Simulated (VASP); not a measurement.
# Cr2B3 (Cmcm) in VASP: single point with PBEsol

Aim: the single point of Cr2B3 with PBEsol.

Everything below comes from runs of VASP 6.6.1. Logs are shortened: lines on timing, memory, paths and dates and some standing lists are left out, and cuts for length are marked.

**1. The cell of the first run**

It takes space group Cmcm (No. 63, orthorhombic). Conventional cell: a = 2.894 Å, b = 18.043 Å, c = 2.929 Å, α = 90.00°, β = 90.00°, γ = 90.00°. Within 3.0 Å of Cr (site symmetry m2m) lie 7 B at 2.10 to 2.24 Å and 10 Cr at 2.67 to 2.93 Å. Cr (site symmetry m2m) has 12 B at 2.23 to 2.33 Å and 8 Cr at 2.78 to 2.98 Å within 3.0 Å. B (site symmetry m2m) has 3 B at 1.70 to 1.72 Å and 6 Cr at 2.23 to 2.25 Å within 2.3 Å. Within 2.4 Å of B (site symmetry m2m) lie 2 B at 1.76 Å and 7 Cr at 2.13 to 2.33 Å. B (site symmetry m2m) has 3 B at 1.72 to 1.76 Å and 6 Cr at 2.10 to 2.23 Å within 2.3 Å.

**2. Single point, PBEsol**

INCAR reads:

```
SYSTEM = Cr2B3
PREC = Accurate
ENCUT = 520
EDIFF = 1E-7
ISMEAR = 0
SIGMA = 0.15
LREAL = Auto
LASPH = .True.
NELM = 100
ALGO = Fast
ISIF = 2
LWAVE = .False.
LCHARG = .True.
GGA = PS
LELF = .True.
LVHAR = .True.
NBANDS = 82
```

KPOINTS reads:

```
Automatic mesh
0
Gamma
  13 13 3
  0 0 0
```

POSCAR reads:

```
Cr2B3
1.0
   -2.8939120947      0.0000000000      0.0000000000
    0.0000000000      0.0000000000     -2.9288448590
    0.0000000000    -18.0425395013      0.0000000000
Cr B
8 12
Direct
    0.0000000000      0.2500000000      0.2969950457
    0.5000000000      0.2500000000      0.7969950457
    0.0000000000      0.7500000000      0.7030049543
    0.5000000000      0.7500000000      0.2030049543
    0.0000000000      0.2500000000      0.5718762656
    0.5000000000      0.2500000000      0.0718762656
    0.0000000000      0.7500000000      0.4281237344
    0.5000000000      0.7500000000      0.9281237344
    0.0000000000      0.2500000000      0.9763164570
    0.5000000000      0.2500000000      0.4763164570
    0.0000000000      0.7500000000      0.0236835430
    0.5000000000      0.7500000000      0.5236835430
    0.0000000000      0.2500000000      0.1729631702
    0.5000000000      0.2500000000      0.6729631702
    0.0000000000      0.7500000000      0.8270368298
    0.5000000000      0.7500000000      0.3270368298
    0.0000000000      0.2500000000      0.8809745529
    0.5000000000      0.2500000000      0.3809745529
    0.0000000000      0.7500000000      0.1190254471
    0.5000000000      0.7500000000      0.6190254471
```

Potentials or basis: VASP PAW PBE potentials, release 64 (Cr_pv, B).

On the command line:

```console
$ cat potpaw_PBE.64/Cr_pv/POTCAR potpaw_PBE.64/B/POTCAR > POTCAR
$ mpirun -np 1 vasp_std > vasp.out
```

OUTCAR:

```text
SYSTEM = Cr2B3
   PREC = Accurate
   ENCUT = 520
   EDIFF = 1E-7
   ISMEAR = 0
   LREAL = Auto
   LASPH = .True.
   NELM = 100
   ISIF = 2
   GGA = PS

 ion  position               nearest neighbor table
   1  0.000  0.250  0.297-  18 2.10  18 2.10  16 2.13  16 2.13  16 2.13  16 2.13  13 2.24   4 2.67
                             4 2.67   4 2.67   4 2.67   7 2.78   7 2.78
   2  0.500  0.250  0.797-  17 2.10  17 2.10  15 2.13  15 2.13  15 2.13  15 2.13  14 2.24   3 2.67
                             3 2.67   3 2.67   3 2.67   8 2.78   8 2.78
   3  0.000  0.750  0.703-  20 2.10  20 2.10  14 2.13  14 2.13  14 2.13  14 2.13  15 2.24   2 2.67
                             2 2.67   2 2.67   2 2.67   5 2.78   5 2.78
   4  0.500  0.750  0.203-  19 2.10  19 2.10  13 2.13  13 2.13  13 2.13  13 2.13  16 2.24   1 2.67
                             1 2.67   1 2.67   1 2.67   6 2.78   6 2.78
   5  0.000  0.250  0.572-  20 2.23  20 2.23  20 2.23  20 2.23  12 2.23  12 2.23  12 2.23  12 2.23
                            10 2.25  10 2.25  14 2.33  14 2.33   3 2.78   3 2.78   7 2.98   7 2.98
   6  0.500  0.250  0.072-  19 2.23  19 2.23  19 2.23  19 2.23  11 2.23  11 2.23  11 2.23  11 2.23
                             9 2.25   9 2.25  13 2.33  13 2.33   4 2.78   4 2.78   8 2.98   8 2.98
   7  0.000  0.750  0.428-  18 2.23  18 2.23  18 2.23  18 2.23  10 2.23  10 2.23  10 2.23  10 2.23
                            12 2.25  12 2.25  16 2.33  16 2.33   1 2.78   1 2.78   5 2.98   5 2.98
   8  0.500  0.750  0.928-  17 2.23  17 2.23  17 2.23  17 2.23   9 2.23   9 2.23   9 2.23   9 2.23
                            11 2.25  11 2.25  15 2.33  15 2.33   2 2.78   2 2.78   6 2.98   6 2.98
   9  0.000  0.250  0.976-  11 1.70  11 1.70  17 1.72   8 2.23   8 2.23   8 2.23   8 2.23   6 2.25
[... 9 lines left out ...]
  14  0.500  0.250  0.673-  20 1.76  20 1.76   3 2.13   3 2.13   3 2.13   3 2.13   2 2.24   5 2.33
                             5 2.33
  15  0.000  0.750  0.827-  17 1.76  17 1.76   2 2.13   2 2.13   2 2.13   2 2.13   3 2.24   8 2.33
                             8 2.33
  16  0.500  0.750  0.327-  18 1.76  18 1.76   1 2.13   1 2.13   1 2.13   1 2.13   4 2.24   7 2.33
                             7 2.33
  17  0.000  0.250  0.881-   9 1.72  15 1.76  15 1.76   2 2.10   2 2.10   8 2.23   8 2.23   8 2.23
                             8 2.23
  18  0.500  0.250  0.381-  10 1.72  16 1.76  16 1.76   1 2.10   1 2.10   7 2.23   7 2.23   7 2.23
                             7 2.23
  19  0.000  0.750  0.119-  11 1.72  13 1.76  13 1.76   4 2.10   4 2.10   6 2.23   6 2.23   6 2.23
                             6 2.23
  20  0.500  0.750  0.619-  12 1.72  14 1.76  14 1.76   3 2.10   3 2.10   5 2.23   5 2.23   5 2.23
                             5 2.23

  LATTYP: Found a simple orthorhombic cell.
 ALAT       =     2.8939120947
 B/A-ratio  =     1.0120711214
 C/A-ratio  =     6.2346536145

  Lattice vectors:

 A1 = (  -2.8939120947,   0.0000000000,   0.0000000000)
 A2 = (   0.0000000000,   0.0000000000,  -2.9288448590)
 A3 = (   0.0000000000, -18.0425395013,   0.0000000000)

Analysis of symmetry for initial positions (statically):
=====================================================================
 Subroutine PRICEL returns following result:

  LATTYP: Found a base centered orthorhombic cell.
 ALAT       =     2.8939120947
 B/A-ratio  =     6.2346536145
 C/A-ratio  =     1.0120711214

  Lattice vectors:

 A1 = (  -1.4469560474,  -9.0212697507,   0.0000000000)
 A2 = (  -1.4469560473,   9.0212697506,   0.0000000000)
 A3 = (   0.0000000000,   0.0000000000,  -2.9288448590)

   2 primitive cells build up your supercell.

 Routine SETGRP: Setting up the symmetry group for a
 simple orthorhombic supercell.

 Subroutine GETGRP returns: Found  8 space group operations
 (whereof  4 operations were pure point group operations)
 out of a pool of  8 trial point group operations.

The static configuration has the point symmetry C_2h.
 The point group associated with its full space group is D_2h.

Analysis of symmetry for dynamics (positions and initial velocities):
=====================================================================
 Subroutine PRICEL returns following result:

  LATTYP: Found a base centered orthorhombic cell.
 ALAT       =     2.8939120947
 B/A-ratio  =     6.2346536145
 C/A-ratio  =     1.0120711214

  Lattice vectors:

 A1 = (  -1.4469560474,  -9.0212697507,   0.0000000000)
 A2 = (  -1.4469560473,   9.0212697506,   0.0000000000)
 A3 = (   0.0000000000,   0.0000000000,  -2.9288448590)

   2 primitive cells build up your supercell.

 Routine SETGRP: Setting up the symmetry group for a
 simple orthorhombic supercell.

 Subroutine GETGRP returns: Found  8 space group operations
[... 60 lines left out ...]
    -0.026581000  0.000000000  0.000000000     0.076923077  0.000000000  0.000000000
     0.000000000  0.000000000 -0.026263964     0.000000000  0.076923077  0.000000000
     0.000000000 -0.018474857  0.000000000     0.000000000  0.000000000  0.333333333

  Length of vectors
     0.026581000  0.026263964  0.018474857

  Shift w.r.t. Gamma in fractional coordinates (k-lattice)
     0.000000000  0.000000000  0.000000000

 Subroutine IBZKPT returns following result:
 ===========================================

 Found     98 irreducible k-points:

 Following reciprocal coordinates:
            Coordinates               Weight
  0.000000  0.000000  0.000000      1.000000
  0.076923  0.000000  0.000000      2.000000
  0.153846  0.000000  0.000000      2.000000
  0.230769  0.000000  0.000000      2.000000
  0.307692  0.000000  0.000000      2.000000
  0.384615  0.000000  0.000000      2.000000
[... 16 lines left out ...]
  0.076923  0.230769  0.000000      4.000000
  0.153846  0.230769  0.000000      4.000000
 [... further k-points ...]
   k-points           NKPTS =     98   k-points in BZ     NKDIM =     98   number of bands    NBANDS=     82
   number of dos      NEDOS =    301   number of ions     NIONS =     20
   total plane-waves  NPLWV =  80640
   dimension x,y,z NGX =    24 NGY =   24 NGZ =  140
   dimension x,y,z NGXF=    48 NGYF=   48 NGZF=  280
   ions per type =               8  12
   NGX,Y,Z   is equivalent  to a cutoff of  13.79, 13.62, 12.90 a.u.
   NGXF,Y,Z  is equivalent  to a cutoff of  27.57, 27.25, 25.80 a.u.
 SYSTEM =  Cr2B3
   PREC   = accura    normal or accurate (medium, high low for compatibility)
   ISTART =      0    job   : 0-new  1-cont  2-samecut
   ICHARG =      2    charge: 1-file 2-atom 10-const
   ISPIN  =      1    spin polarized calculation?
   LNONCOLLINEAR =      F non collinear calculations
   LSORBIT =      F    spin-orbit coupling
   LASPH  =      T    aspherical Exc in radial PAW
   ENCUT  =  520.0 eV  38.22 Ry    6.18 a.u.   5.38  5.45 33.55*2*pi/ulx,y,z
   NELM   =    100;   NELMIN=  2; NELMDL= -5     # of ELM steps
   EDIFF  = 0.1E-06   stopping-criterion for ELM
   LREAL  =      T    real-space projection
   EDIFFG = 0.1E-05   stopping-criterion for IOM
   NSW    =      0    number of steps for IOM
   IBRION =     -1    ionic relax: 0-MD 1-quasi-New 2-CG
   NFREE  =      0    steps in history (QN), initial steepest desc. (CG)
   ISIF   =      2    stress and relaxation
   ISYM   =      2    0-nonsym 1-usesym 2-fastsym
   POTIM  = 0.5000    time-step for ionic-motion
   TEBEG  =    0.0;   TEEND  =   0.0 temperature during run
   PSTRESS=    0.0 pullay stress
   NELECT =     132.0000    total number of electrons
   NUPDOWN=      -1.0000    fix difference up-down
   EMIN   =  10.00;   EMAX   =-10.00  energy-range for DOS
   EFERMI =   0.00;   METHOD = LEGACY
   ISMEAR =     0;   SIGMA  =   0.15  broadening in eV -4-tet -1-fermi 0-gaus
   EFERMI_NEDOS =   21; number of points for ismear=-14 and -15
   IALGO  =     68    algorithm
   IMIX   =      4    mixing-type and parameters
     AMIX     =   0.40;   BMIX     =  1.00
     AMIX_MAG =   1.60;   BMIX_MAG =  1.00
  volume/ion in A,a.u.               =       7.65        51.60
  Fermi-wavevector in a.u.,A,eV,Ry     =   1.558738  2.945587 33.057572  2.429663
  Thomas-Fermi vector in A             =   2.662198
   LORBIT       =      0    0 simple, 1 ext, 2 COOP (PROOUT), +10 PAW based schemes
   GGA     = PS    functional components
   LHFCALC =     F    Hartree Fock is set to
   AEXX    =    0.0000 exact exchange contribution
   IVDW    =     0    specifies the selected vdW correction
   LEPSILON=     F    determine dielectric tensor
   LRPA    =     F    only Hartree local field effects (RPA)
 non-spin polarized calculation
 RMM-DIIS sequential band-by-band and
 Gauss-broadening in eV      SIGMA  =   0.15
  energy-cutoff  :      520.00
  volume of cell :      152.93
 maximum number of plane-waves:      4161
 NGX is ok and might be reduce to    24
   NGX = 11   NGY = 11   NGZ = 67

 number of electron     131.9999986 magnetization

 Free energy of the ion-electron system (eV)
  ---------------------------------------------------
  ext. energy  EPLUGINS =         0.00000000
  ---------------------------------------------------
  free energy    TOTEN  =      -176.14783453 eV

  energy without entropy =     -176.00203759  energy(sigma->0) =     -176.07493606

 E-fermi :  11.2783     XC(G=0): -13.7620

 val. band max:       11.2764657844   @ k =   0.0000   0.2308   0.0000
 cond. band min:      11.2793779790   @ k =   0.0769   0.3846   0.3333
 fundamental gap:      0.0029121946
 Fermi energy:        11.2783270268

 k-point     1 :       0.0000    0.0000    0.0000
  band No.  band energies     occupation
      1     -32.3334      2.00000
      2     -32.3332      2.00000
      3     -32.3301      2.00000
      4     -32.3234      2.00000
      5     -32.3201      2.00000
      6     -32.3199      2.00000
[... 1933 lines left out ...]
     77      12.2750      0.00000
     78      12.4658      0.00000

 [... further k-points ...]

 [bands above 78 left out]

------------------------ aborting loop because EDIFF is reached ----------------------------------------

  FORCE on cell =-STRESS in cart. coord.  units (eV):
  Direction    XX          YY          ZZ          XY          YZ          ZX
  --------------------------------------------------------------------------------------
  -------------------------------------------------------------------------------------
  Total        0.1513095      0.1216625      0.3200473      0.0000000      0.0000000      0.0000000
  in kB        1.5852482      1.2746411      3.3530912      0.0000000      0.0000000      0.0000000
  external PRESSURE =       2.0709935 kB  Pullay stress =       0.0000000 kB

 VOLUME and BASIS-vectors are now :
 -----------------------------------------------------------------------------
  energy-cutoff  :      520.00
  volume of cell :      152.93
      direct lattice vectors                 reciprocal lattice vectors
    -2.893912095  0.000000000  0.000000000    -0.345552998  0.000000000  0.000000000
     0.000000000  0.000000000 -2.928844859     0.000000000  0.000000000 -0.341431536
     0.000000000-18.042539501  0.000000000     0.000000000 -0.055424570  0.000000000

 POSITION                                       TOTAL-FORCE (eV/Angst)
 -----------------------------------------------------------------------------------
      0.00000     -5.35854     -0.73221        -0.000000      0.034457      0.000000
     -1.44696    -14.37981     -0.73221         0.000000      0.034457     -0.000000
      0.00000    -12.68399     -2.19663        -0.000000     -0.034457      0.000000
     -1.44696     -3.66272     -2.19663         0.000000     -0.034457     -0.000000
      0.00000    -10.31810     -0.73221        -0.000000     -0.005425      0.000000
     -1.44696     -1.29683     -0.73221         0.000000     -0.005425     -0.000000
[... 12 lines left out ...]
      0.00000     -2.14752     -2.19663        -0.000000      0.006311      0.000000
     -1.44696    -11.16879     -2.19663        -0.000000      0.006311      0.000000
 -----------------------------------------------------------------------------------
    total drift:                               -0.000000     -0.000000     -0.000000

  FREE ENERGIE OF THE ION-ELECTRON SYSTEM (eV)
  ---------------------------------------------------
  free  energy   TOTEN  =      -176.1478345267 eV

  energy  without entropy=     -176.0020375926  energy(sigma->0) =     -176.07493606
```

Run time: 2 h. Hardware: 1 thread of Oxide Virtual Turin-like, shared host; peak memory 0.75 GiB.

What came out:

```
Free energy            : -176.1478 eV
Pressure               : 0.2 GPa
Largest force          : 0.034 eV/Å
Band gap on the k mesh : zero (bands 66 and 67 overlap by 1.06 eV)
```

Forces in eV/Å, atoms in the order of the input:
```
Cr   0.000  0.034  0.000
Cr   0.000  0.034  0.000
Cr   0.000 -0.034  0.000
Cr   0.000 -0.034  0.000
Cr   0.000 -0.005  0.000
Cr   0.000 -0.005  0.000
Cr   0.000  0.005  0.000
Cr   0.000  0.005  0.000
B    0.000  0.006  0.000
B    0.000  0.006  0.000
B    0.000 -0.006  0.000
B    0.000 -0.006  0.000
B    0.000 -0.015  0.000
B    0.000 -0.015  0.000
B    0.000  0.015  0.000
B    0.000  0.015  0.000
B    0.000 -0.006  0.000
B    0.000 -0.006  0.000
B    0.000  0.006  0.000
B    0.000  0.006  0.000
```

Caveat: the PAW data sets were made with another functional, which shifts forces and pressure a little; the run has no spin polarisation.
